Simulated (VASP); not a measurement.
# ZrBr (R-3m) in VASP: single point with PBEsol

Aim: the single point of ZrBr with PBEsol.

All numbers are computed with VASP 6.6.1; they aren't measurements. Logs are shortened: lines on timing, memory, paths and dates and some standing lists are left out, and cuts for length are marked.

## 1. The cell of the first run

It takes space group R-3m (No. 166, trigonal). Conventional cell: a = 3.476 Å, b = 3.476 Å, c = 28.870 Å, α = 90.00°, β = 90.00°, γ = 120.00°. Zr (site symmetry 3m) has 3 Br at 2.74 Å and 9 Zr at 3.08 to 3.48 Å within 3.6 Å. Within 3.6 Å of Br (site symmetry 3m) lie 3 Zr at 2.74 Å and 6 Br at 3.48 Å.

## 2. Single point, PBEsol

INCAR

```
SYSTEM = ZrBr
PREC = Accurate
ENCUT = 520
EDIFF = 1E-7
ISMEAR = 0
SIGMA = 0.1
LREAL = .False.
LASPH = .True.
NELM = 80
ALGO = Normal
ISIF = 2
LWAVE = .False.
LCHARG = .False.
GGA = PS
NBANDS = 27
```

KPOINTS

```
regular mesh
0
Gamma
  12 12 12
  0 0 0
```

POSCAR

```
ZrBr
1.0
    1.7380951384      1.0034896960      9.6233609764
   -1.7380951384      1.0034896960      9.6233609764
    0.0000000000     -2.0069793921      9.6233609764
Zr Br
2 2
Direct
    0.2071180116      0.2071180116      0.2071180116
    0.7928819884      0.7928819884      0.7928819884
    0.3947660242      0.3947660242      0.3947660242
    0.6052339758      0.6052339758      0.6052339758
```

Potentials or basis: VASP PAW PBE potentials, release 64 (Zr_sv, Br).

Run with:

```
cat potpaw_PBE.64/Zr_sv/POTCAR potpaw_PBE.64/Br/POTCAR > POTCAR
mpirun -np 1 vasp_std > vasp.out
```

OUTCAR:

```text
SYSTEM = ZrBr
   PREC = Accurate
   ENCUT = 520
   EDIFF = 1E-7
   ISMEAR = 0
   LREAL = .False.
   LASPH = .True.
   NELM = 80
   ISIF = 2
   GGA = PS

 ion  position               nearest neighbor table
   1  0.207  0.207  0.207-   4 2.74   4 2.74   4 2.74   2 3.08   2 3.08   2 3.08
   2  0.793  0.793  0.793-   3 2.74   3 2.74   3 2.74   1 3.08   1 3.08   1 3.08
   3  0.395  0.395  0.395-   2 2.74   2 2.74   2 2.74
   4  0.605  0.605  0.605-   1 2.74   1 2.74   1 2.74

  LATTYP: Found a trigonal (rhomboedric) cell.
 ALAT       =     9.8304141704
 COS(alpha) =     0.9374779148

  Lattice vectors:

 A1 = (   1.7380951384,   1.0034896960,   9.6233609764)
 A2 = (  -1.7380951384,   1.0034896960,   9.6233609764)
 A3 = (   0.0000000000,  -2.0069793921,   9.6233609764)

Analysis of symmetry for initial positions (statically):
=====================================================================
 Subroutine PRICEL returns:
 Original cell was already a primitive cell.

 Routine SETGRP: Setting up the symmetry group for a
 trigonal (rhombohedral) supercell.

 Subroutine GETGRP returns: Found 12 space group operations
 (whereof 12 operations were pure point group operations)
 out of a pool of 12 trial point group operations.

The static configuration has the point symmetry D_3d.

Analysis of symmetry for dynamics (positions and initial velocities):
=====================================================================
 Subroutine PRICEL returns:
 Original cell was already a primitive cell.

 Routine SETGRP: Setting up the symmetry group for a
 trigonal (rhombohedral) supercell.

 Subroutine GETGRP returns: Found 12 space group operations
 (whereof 12 operations were pure point group operations)
 out of a pool of 12 trial point group operations.

The dynamic configuration has the point symmetry D_3d.

 Subroutine INISYM returns: Found 12 space group operations
 (whereof 12 operations are pure point group operations),
 and found     1 'primitive' translations

----------------------------------------------------------------------------------------

                                     Primitive cell

  volume of cell :     100.7081

  direct lattice vectors                    reciprocal lattice vectors
     1.738095138  1.003489696  9.623360976     0.287671249  0.166087073  0.034637933
    -1.738095138  1.003489696  9.623360976    -0.287671249  0.166087073  0.034637933
     0.000000000 -2.006979392  9.623360976     0.000000000 -0.332174147  0.034637933

  length of vectors
     9.830414170  9.830414170  9.830414170     0.333975224  0.333975224  0.333975224

  position of ions in fractional coordinates (direct lattice)
     0.207118012  0.207118012  0.207118012
     0.792881988  0.792881988  0.792881988
     0.394766024  0.394766024  0.394766024
     0.605233976  0.605233976  0.605233976

  ion indices of the primitive-cell ions
   primitive index   ion index
                 1           1
                 2           2
                 3           3
                 4           4

----------------------------------------------------------------------------------------

 KPOINTS: regular mesh

Automatic generation of k-mesh.
 Grid dimensions read from file:
 generate k-points for:   12   12   12

 Generating k-lattice:

  Cartesian coordinates                     Fractional coordinates (reciprocal lattice)
     0.023972604  0.013840589  0.002886494     0.083333333  0.000000000  0.000000000
    -0.023972604  0.013840589  0.002886494     0.000000000  0.083333333  0.000000000
     0.000000000 -0.027681179  0.002886494    -0.000000000 -0.000000000  0.083333333

  Length of vectors
     0.027831269  0.027831269  0.027831269

  Shift w.r.t. Gamma in fractional coordinates (k-lattice)
     0.000000000  0.000000000  0.000000000

 Subroutine IBZKPT returns following result:
 ===========================================

 Found    189 irreducible k-points:

 Following reciprocal coordinates:
            Coordinates               Weight
  0.000000  0.000000  0.000000      1.000000
  0.083333 -0.000000 -0.000000      6.000000
  0.166667 -0.000000 -0.000000      6.000000
  0.250000 -0.000000 -0.000000      6.000000
  0.333333 -0.000000 -0.000000      6.000000
  0.416667 -0.000000  0.000000      6.000000
[... 16 lines left out ...]
  0.500000  0.166667 -0.000000     12.000000
 -0.416667  0.166667 -0.000000     12.000000
 [... further k-points ...]
   k-points           NKPTS =    189   k-points in BZ     NKDIM =    189   number of bands    NBANDS=     27
   number of dos      NEDOS =    301   number of ions     NIONS =      4
   total plane-waves  NPLWV = 512000
   dimension x,y,z NGX =    80 NGY =   80 NGZ =   80
   dimension x,y,z NGXF=   160 NGYF=  160 NGZF=  160
   ions per type =               2   2
   NGX,Y,Z   is equivalent  to a cutoff of  13.53, 13.53, 13.53 a.u.
   NGXF,Y,Z  is equivalent  to a cutoff of  27.06, 27.06, 27.06 a.u.
 SYSTEM =  ZrBr
   PREC   = accura    normal or accurate (medium, high low for compatibility)
   ISTART =      0    job   : 0-new  1-cont  2-samecut
   ICHARG =      2    charge: 1-file 2-atom 10-const
   ISPIN  =      1    spin polarized calculation?
   LNONCOLLINEAR =      F non collinear calculations
   LSORBIT =      F    spin-orbit coupling
   LASPH  =      T    aspherical Exc in radial PAW
   ENCUT  =  520.0 eV  38.22 Ry    6.18 a.u.  18.28 18.28 18.28*2*pi/ulx,y,z
   NELM   =     80;   NELMIN=  2; NELMDL= -5     # of ELM steps
   EDIFF  = 0.1E-06   stopping-criterion for ELM
   LREAL  =      F    real-space projection
   EDIFFG = 0.1E-05   stopping-criterion for IOM
   NSW    =      0    number of steps for IOM
   IBRION =     -1    ionic relax: 0-MD 1-quasi-New 2-CG
   NFREE  =      0    steps in history (QN), initial steepest desc. (CG)
   ISIF   =      2    stress and relaxation
   ISYM   =      2    0-nonsym 1-usesym 2-fastsym
   POTIM  = 0.5000    time-step for ionic-motion
   TEBEG  =    0.0;   TEEND  =   0.0 temperature during run
   PSTRESS=    0.0 pullay stress
   NELECT =      38.0000    total number of electrons
   NUPDOWN=      -1.0000    fix difference up-down
   EMIN   =  10.00;   EMAX   =-10.00  energy-range for DOS
   EFERMI =   0.00;   METHOD = LEGACY
   ISMEAR =     0;   SIGMA  =   0.10  broadening in eV -4-tet -1-fermi 0-gaus
   EFERMI_NEDOS =   21; number of points for ismear=-14 and -15
   IALGO  =     38    algorithm
   IMIX   =      4    mixing-type and parameters
     AMIX     =   0.40;   BMIX     =  1.00
     AMIX_MAG =   1.60;   BMIX_MAG =  1.00
  volume/ion in A,a.u.               =      25.18       169.90
  Fermi-wavevector in a.u.,A,eV,Ry     =   1.182990  2.235528 19.040893  1.399466
  Thomas-Fermi vector in A             =   2.319234
   LORBIT       =      0    0 simple, 1 ext, 2 COOP (PROOUT), +10 PAW based schemes
   GGA     = PS    functional components
   LHFCALC =     F    Hartree Fock is set to
   AEXX    =    0.0000 exact exchange contribution
   IVDW    =     0    specifies the selected vdW correction
   LEPSILON=     F    determine dielectric tensor
   LRPA    =     F    only Hartree local field effects (RPA)
 non-spin polarized calculation
 Gauss-broadening in eV      SIGMA  =   0.10
  energy-cutoff  :      520.00
  volume of cell :      100.71
 maximum number of plane-waves:      2771
 NGX is ok and might be reduce to    80
   NGX = 37   NGY = 37   NGZ = 37

 number of electron      37.9999999 magnetization

 Free energy of the ion-electron system (eV)
  ---------------------------------------------------
  ext. energy  EPLUGINS =         0.00000000
  ---------------------------------------------------
  free energy    TOTEN  =       -26.04732578 eV

  energy without entropy =      -26.04258012  energy(sigma->0) =      -26.04495295

 E-fermi :   6.5318     XC(G=0):  -9.9688

 val. band max:        6.4907233035   @ k =   0.0833   0.0833  -0.0000
 cond. band min:       6.5432351127   @ k =   0.5000  -0.0000  -0.0000
 fundamental gap:      0.0525118092
 Fermi energy:         6.5318372139

 k-point     1 :       0.0000    0.0000    0.0000
  band No.  band energies     occupation
      1     -42.9189      2.00000
      2     -42.8131      2.00000
      3     -21.3242      2.00000
      4     -20.7926      2.00000
      5     -20.7793      2.00000
      6     -20.7793      2.00000
[... 19 lines left out ...]
     26       9.7258      0.00000
     27       9.7267      0.00000

 k-point     2 :       0.0833   -0.0000   -0.0000
  band No.  band energies     occupation
      1     -42.9149      2.00000
      2     -42.8124      2.00000
      3     -21.3136      2.00000
      4     -20.8594      2.00000
      5     -20.7881      2.00000
      6     -20.7398      2.00000
[... 19 lines left out ...]
     26       9.4032      0.00000
     27       9.7870      0.00000

 k-point     3 :       0.1667   -0.0000   -0.0000
  band No.  band energies     occupation
      1     -42.9039      2.00000
      2     -42.8106      2.00000
      3     -21.2856      2.00000
      4     -20.9533      2.00000
      5     -20.8113      2.00000
      6     -20.7499      2.00000
[... 19 lines left out ...]
     26       9.5085      0.00000
     27       9.9285      0.00000

 k-point     4 :       0.2500   -0.0000   -0.0000
  band No.  band energies     occupation
      1     -42.8878      2.00000
      2     -42.8090      2.00000
      3     -21.2519      2.00000
      4     -21.0556      2.00000
      5     -20.8417      2.00000
      6     -20.8232      2.00000
[... 19 lines left out ...]
     26      10.0420      0.00000
     27      10.0750      0.00000
[... 516 lines left out ...]
      4     -21.1358      2.00000
      5     -20.9863      2.00000
      6     -20.8052      2.00000
[... 19 lines left out ...]
     26      10.0915      0.00000
     27      10.5641      0.00000

 k-point    23 :       0.5000    0.1667   -0.0000
  band No.  band energies     occupation
      1     -42.8483      2.00000
      2     -42.8131      2.00000
      3     -21.2150      2.00000
      4     -21.1838      2.00000
      5     -20.9998      2.00000
      6     -20.8350      2.00000
[... 19 lines left out ...]
     26      10.3174      0.00000
     27      10.9146      0.00000

 k-point    24 :      -0.4167    0.1667   -0.0000
  band No.  band energies     occupation
      1     -42.8415      2.00000
      2     -42.8159      2.00000
      3     -21.2096      2.00000
      4     -21.2087      2.00000
      5     -20.9994      2.00000
      6     -20.8484      2.00000
[... 19 lines left out ...]
     26      10.4576      0.00000
     27      11.3502      0.00000

 [... further k-points ...]
[... 5 lines left out ...]
  --------------------------------------------------------------------------------------
  -------------------------------------------------------------------------------------
  Total        0.0475788      0.0475788      0.0663141     -0.0000000     -0.0000000      0.0000000
  in kB        0.7569367      0.7569367      1.0549990     -0.0000000     -0.0000000      0.0000000
  external PRESSURE =       0.8562908 kB  Pullay stress =       0.0000000 kB

 VOLUME and BASIS-vectors are now :
 -----------------------------------------------------------------------------
  energy-cutoff  :      520.00
  volume of cell :      100.71
      direct lattice vectors                 reciprocal lattice vectors
     1.738095138  1.003489696  9.623360976     0.287671249  0.166087073  0.034637933
    -1.738095138  1.003489696  9.623360976    -0.287671249  0.166087073  0.034637933
     0.000000000 -2.006979392  9.623360976     0.000000000 -0.332174147  0.034637933

 POSITION                                       TOTAL-FORCE (eV/Angst)
 -----------------------------------------------------------------------------------
      0.00000     -0.00000      5.97951         0.000000      0.000000     -0.007663
      0.00000     -0.00000     22.89057         0.000000     -0.000000      0.007663
      0.00000     -0.00000     11.39693         0.000000      0.000000     -0.014754
      0.00000     -0.00000     17.47316         0.000000     -0.000000      0.014754
 -----------------------------------------------------------------------------------
    total drift:                                0.000000     -0.000000      0.000000

  FREE ENERGIE OF THE ION-ELECTRON SYSTEM (eV)
  ---------------------------------------------------
  free  energy   TOTEN  =       -26.0473257772 eV

  energy  without entropy=      -26.0425801161  energy(sigma->0) =      -26.04495295
```

It took 61 min on 1 thread of Intel Xeon Platinum 8559C (Emerald Rapids), shared host; peak memory 1.2 GiB.

Results:

| Property | Result |
| --- | --- |
| Free energy | -26.0473 eV |
| Pressure | 0.1 GPa |
| Largest force | 0.015 eV/Å |
| Band gap on the k mesh | zero (bands 19 and 20 overlap by 0.17 eV) |

Forces on the atoms (eV/Å):
```
Zr   0.000  0.000 -0.008
Zr   0.000  0.000  0.008
Br   0.000  0.000 -0.015
Br   0.000  0.000  0.015
```

Caveat: the PAW data sets were made with another functional, which shifts forces and pressure a little.

The gap in the log of VASP goes by the Fermi energy; the results here count the filled bands.